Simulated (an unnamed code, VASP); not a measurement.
# Cross-check of Sc2Si2O7 (C2/m) between VASP and the unnamed code, part 2 of 2

Wanted: the spread between two codes on one cell, functional and k mesh. The cell is taken from a series of runs on this material, whose earlier steps may have relaxed, scaled, displaced or heated it; both programs get it as it stands.

VASP 6.6.1 and the unnamed code.

So far: The structure; the unnamed code: single point, PBE0 form with 15 % exact exchange.

## (3) VASP: single point, PBE0 form with 15 % exact exchange

Level of this step: PBE0 form with an exact-exchange share of 0.15; plane waves and PAW (Sc_sv, Si, O) (VASP).

The same cell, functional and mesh now go to VASP, with its own data sets.

Lines of VASP's logs that name or quote its potential files are left out.

The run reads the wave functions of an earlier VASP run, which isn't shown here.

File INCAR:

```
SYSTEM = Sc2Si2O7
PREC = Accurate
ENCUT = 520
EDIFF = 1E-06
NELM = 100
ISMEAR = 0
SIGMA = 0.01
LREAL = .FALSE.
ALGO = Normal
LHFCALC = .TRUE.
AEXX = 0.15
GGA = PE
LASPH = .TRUE.
NBANDS = 47
PRECFOCK = Fast
LORBIT = 11
LWAVE = .FALSE.
LCHARG = .FALSE.
ISIF = 2
```

File POSCAR:

```
Sc2Si2O7
1.0
    3.2397032300     -4.2446109500     -0.0007381100
    3.2397032300      4.2446109500     -0.0007381100
   -1.0284749700      0.0000000000      4.5811432100
Sc Si O
2 2 7
Direct
    0.3099480761      0.6900519239      0.0000000000
    0.6900519239      0.3099480761      0.0000000000
    0.2247214141      0.2247214141      0.4075526521
    0.7752785859      0.7752785859      0.5924473479
    0.9220668298      0.6070128395      0.7872794223
    0.3929871605      0.0779331702      0.2127205777
    0.0779331702      0.3929871605      0.2127205777
    0.6070128395      0.9220668298      0.7872794223
    0.0000000000      0.0000000000      0.5000000000
    0.6056055274      0.6056055274      0.2802587370
    0.3943944726      0.3943944726      0.7197412630
```

File KPOINTS:

```
Automatic mesh
0
Gamma
2 2 2
0 0 0
```

PAW data sets: Sc_sv, Si and O (PBE family, release 64).

On the command line:

```bash
export OMP_NUM_THREADS=3
mpirun -np 1 vasp_std
```

Numbers of over 12 decimals in the logs are rounded to 6 here.

The log of the run:

```text
[banner, memory and clock lines left out]
running    1 mpi-ranks, on    1 nodes
 distrk:  each k-point on    1 cores,    1 groups
 distr:  one band on    1 cores,    1 groups
 Offloading initialized ...    1 GPUs detected
 POSCAR found type information on POSCAR ScSiO
 POSCAR found :  3 types and      11 ions
 LDA part: xc-table for (Slater+PW92), standard interpolation
 found WAVECAR, reading the header
 POSCAR, INCAR and KPOINTS ok, starting setup
 FFT: planning ... GRIDC
 FFT: planning ... GRID_SOFT
 FFT: planning ... GRID
 reading WAVECAR
 the WAVECAR file was read successfully
 initial charge from wavefunction
 entering main loop
       N       E                     dE             d eps       ncg     rms          rms(c)
DAV:   1    -0.109165371243E+03   -0.10917E+03   -0.83702E-01   835   0.103E+01    0.313E+00
DAV:   2    -0.109139014785E+03    0.26356E-01   -0.10656E-01   793   0.296E+00    0.199E+00
DAV:   3    -0.109136477579E+03    0.25372E-02   -0.14068E-02   864   0.123E+00    0.129E+00
DAV:   4    -0.109135722398E+03    0.75518E-03   -0.18425E-03   920   0.349E-01    0.755E-01
DAV:   5    -0.109135452008E+03    0.27039E-03   -0.55588E-04   776   0.128E-01    0.430E-01
DAV:   6    -0.109135376252E+03    0.75756E-04   -0.49309E-05   928   0.613E-02    0.247E-01
DAV:   7    -0.109135353171E+03    0.23081E-04   -0.21802E-05   824   0.333E-02    0.141E-01
DAV:   8    -0.109135348416E+03    0.47550E-05   -0.49513E-06   712   0.162E-02    0.805E-02
DAV:   9    -0.109135347690E+03    0.72647E-06   -0.19511E-06   445   0.108E-02
   1 F= -.10913535E+03 E0= -.10913535E+03  d E =-.157703E-56
```

OUTCAR, selected parts (step 3):

```text
ion  position               nearest neighbor table
   1  0.310  0.690  0.000-   5 2.08   6 2.08  10 2.10  11 2.10   7 2.18   8 2.18   2 3.23   2 3.40
                             2 3.40
   2  0.690  0.310  0.000-   7 2.08   8 2.08  10 2.10  11 2.10   5 2.18   6 2.18   1 3.23   1 3.40
                             1 3.40
   3  0.225  0.225  0.408-   9 1.61  11 1.63   6 1.63   7 1.63
   4  0.775  0.775  0.592-   9 1.61  10 1.63   5 1.63   8 1.63
   5  0.922  0.607  0.787-   4 1.63   1 2.08   2 2.18
   6  0.393  0.078  0.213-   3 1.63   1 2.08   2 2.18
   7  0.078  0.393  0.213-   3 1.63   2 2.08   1 2.18
   8  0.607  0.922  0.787-   4 1.63   2 2.08   1 2.18
   9  0.000  0.000  0.500-   3 1.61   4 1.61
  10  0.606  0.606  0.280-   4 1.63   2 2.10   1 2.10
  11  0.394  0.394  0.720-   3 1.63   2 2.10   1 2.10

  LATTYP: Found a base centered monoclinic cell.
 ALAT       =     6.4794066282
 B/A-ratio  =     1.3101850813
 C/A-ratio  =     0.7246298319
 COS(beta)  =    -0.2192718015

 Subroutine GETGRP returns: Found  4 space group operations
 (whereof  4 operations were pure point group operations)

The static configuration has the point symmetry C_2h.

 Found      6 irreducible k-points:

   k-points           NKPTS =      6   k-points in BZ     NKDIM =      8   number of bands    NBANDS=     47

   dimension x,y,z NGX =    40 NGY =   40 NGZ =   36
   dimension x,y,z NGXF=    80 NGYF=   80 NGZF=   72

   ENCUT  =  520.0 eV  38.22 Ry    6.18 a.u.   9.93  9.93  8.73*2*pi/ulx,y,z

   NELECT =      72.0000    total number of electrons

 k-points in reciprocal lattice and weights: Automatic mesh
   0.00000000  0.00000000  0.00000000       0.125
   0.50000000  0.00000000  0.00000000       0.250
   0.50000000  0.50000000  0.00000000       0.125
   0.00000000  0.00000000  0.50000000       0.125
   0.50000000  0.00000000  0.50000000       0.250
   0.50000000  0.50000000  0.50000000       0.125

  exchange ACFDT corr.  =         0.00000000  see jH, gK, PRB 81, 115126

 average (electrostatic) potential at core
       1 -43.3169       2 -43.3169       3 -82.3775       4 -82.3775       5 -66.6166
       6 -66.6166       7 -66.6166       8 -66.6166       9 -67.0123      10 -66.6953
      11 -66.6953

 E-fermi :   1.8091

 k-point     1 :       0.0000    0.0000    0.0000
  band No.  band energies     occupation
    ...
     32       0.6230      2.00000
     33       0.7551      2.00000
     34       1.1165      2.00000
     35       1.1981      2.00000
     36       1.6979      2.00000
     37       8.2304      0.00000
     38       8.4082      0.00000
     39       8.6817      0.00000
     40       8.7760      0.00000
     41       8.9101      0.00000
    ...

 k-point     2 :       0.5000    0.0000    0.0000
  band No.  band energies     occupation
    ...
     32       0.6375      2.00000
     33       0.8170      2.00000
     34       1.0289      2.00000
     35       1.3534      2.00000
     36       1.3782      2.00000
     37       8.2183      0.00000
     38       8.2989      0.00000
     39       8.7451      0.00000
     40       8.8342      0.00000
     41       8.9321      0.00000
    ...

 k-point     3 :       0.5000    0.5000    0.0000
  band No.  band energies     occupation
    ...
     32       0.4097      2.00000
     33       0.5559      2.00000
     34       0.9144      2.00000
     35       0.9766      2.00000
     36       1.5234      2.00000
     37       7.7519      0.00000
     38       8.5411      0.00000
     39       8.5486      0.00000
     40       8.8266      0.00000
     41       8.8302      0.00000
    ...

  Total        2.5884922      2.5723267      2.0930130      0.0000000      0.0000000     -0.0145417
  in kB       32.9179413     32.7123643     26.6169163      0.0000000      0.0000000     -0.1849268
  external PRESSURE =      30.7490740 kB  Pullay stress =       0.0000000 kB

  energy-cutoff  :      520.00
  volume of cell :      125.99
      direct lattice vectors                 reciprocal lattice vectors
     3.239703230 -4.244610950 -0.000738110     0.154343019 -0.117796426  0.034650288
     3.239703230  4.244610950 -0.000738110     0.154343019  0.117796426  0.034650288
    -1.028474970  0.000000000  4.581143210     0.000049735  0.000000000  0.218297291

 POSITION                                       TOTAL-FORCE (eV/Angst)
 -----------------------------------------------------------------------------------
      3.23970      1.61339     -0.00074        -0.000000      0.045062      0.000000
      3.23970     -1.61339     -0.00074        -0.000000     -0.045062     -0.000000
      1.03690      0.00000      1.86673        -0.027219      0.000000      0.014120
      4.41403      0.00000      2.71294         0.027219      0.000000     -0.014120
      4.14407     -1.33728      3.60551        -0.057727     -0.133837      0.070754
      1.30686     -1.33728      0.97416         0.057727     -0.133837     -0.070754
      1.30686      1.33728      0.97416         0.057727      0.133837     -0.070754
      4.14407      1.33728      3.60551        -0.057727      0.133837      0.070754
     -0.51424      0.00000      2.29057        -0.000000      0.000000      0.000000
      3.63573      0.00000      1.28301        -0.082584      0.000000     -0.098432
      1.81521      0.00000      3.29666         0.082584      0.000000      0.098432
 -----------------------------------------------------------------------------------
    total drift:                               -0.000011      0.000005      0.000013

  FREE ENERGIE OF THE ION-ELECTRON SYSTEM (eV)
  ---------------------------------------------------
  free  energy   TOTEN  =      -109.1353476897 eV

  energy  without entropy=     -109.1353476897  energy(sigma->0) =     -109.13534769

 total charge
# of ion       s       p       d       tot
------------------------------------------
    1        2.197   6.243   0.919   9.359
    2        2.197   6.243   0.919   9.359
    3        0.663   1.012   0.000   1.675
    4        0.663   1.012   0.000   1.675
    5        1.560   3.622   0.000   5.182
    6        1.560   3.622   0.000   5.182
    7        1.560   3.622   0.000   5.182
    8        1.560   3.622   0.000   5.182
    9        1.553   3.745   0.000   5.298
   10        1.561   3.644   0.000   5.205
   11        1.561   3.644   0.000   5.205
--------------------------------------------------
tot         16.634  40.032   1.838  58.504

[... 3 further parts left out ...]
```

The run ends at a pressure of 3.07 GPa, with forces up to 0.16 eV/Å.

## (4) Side by side

Known differences besides the potentials themselves: exact exchange at q = 0 is treated differently, which shows on coarse meshes; VASP keeps PBE cores, the unnamed code makes them for the functional; fixed occupations in the unnamed code, narrow Gaussian smearing in VASP; the cutoff is 420 eV in the unnamed code and 520 eV in VASP; VASP takes a coarser grid for exact exchange (PRECFOCK = Fast). Total energies have different zeros and are not compared.

Both answers:

```csv
quantity,unnamed code,VASP,difference
gap on the k mesh (eV),6.042,6.054,-0.012
```

Forces on 8 of the 11 atoms, those with the largest forces and the largest differences (eV/Å; atoms numbered as in POSCAR):

```
atom        unnamed x, y, z           VASP x, y, z
 Sc2   0.000, -0.021, 0.000   0.000, -0.045, 0.000
 Si4    0.004, 0.000, 0.001   0.027, 0.000, -0.014
  O5  -0.045, -0.144, 0.091  -0.058, -0.134, 0.071
  O6  0.045, -0.144, -0.091  0.058, -0.134, -0.071
  O7   0.045, 0.144, -0.091   0.058, 0.134, -0.071
  O8   -0.045, 0.144, 0.091   -0.058, 0.134, 0.071
 O10  -0.079, 0.000, -0.134  -0.083, 0.000, -0.098
 O11    0.079, 0.000, 0.134    0.083, 0.000, 0.098
```

The forces differ by 16 meV/Å r.m.s., which is 23.6 % of the r.m.s. force of 0.066 eV/Å (both taken over all components). A gap on the mesh is an upper bound, since the band edges may lie between its points.

## (5) What came out

| Property | Result |
| --- | --- |
| r.m.s. force difference (single point, PBE0 form with 15 % exact exchange) | 16 meV/Å |

The r.m.s. force difference is 16 meV/Å (single point, PBE0 form with 15 % exact exchange), beyond the 12 meV/Å picked in this series as the mark of a large difference. What causes the difference of the single point, PBE0 form with 15 % exact exchange pair stays open here. Such differences can come from data sets, numerical settings and the points named under the comparisons, not from the functional's error against experiment.

[Lines on the potential files, build, host, timing and source positions are cut from VASP's logs without a mark.]

[Logs are printed without paths, hosts, clocks, repeated set-up lines and the standing remarks that a program may print on its own settings, such as how far it seeks lower states.]

[Hosts, paths, dates, database ids (printed as entryN), source tags and the programs' standing remarks are cut or masked in the printed files.]

[VASP runs that did not converge can be left out without a line of their own.]
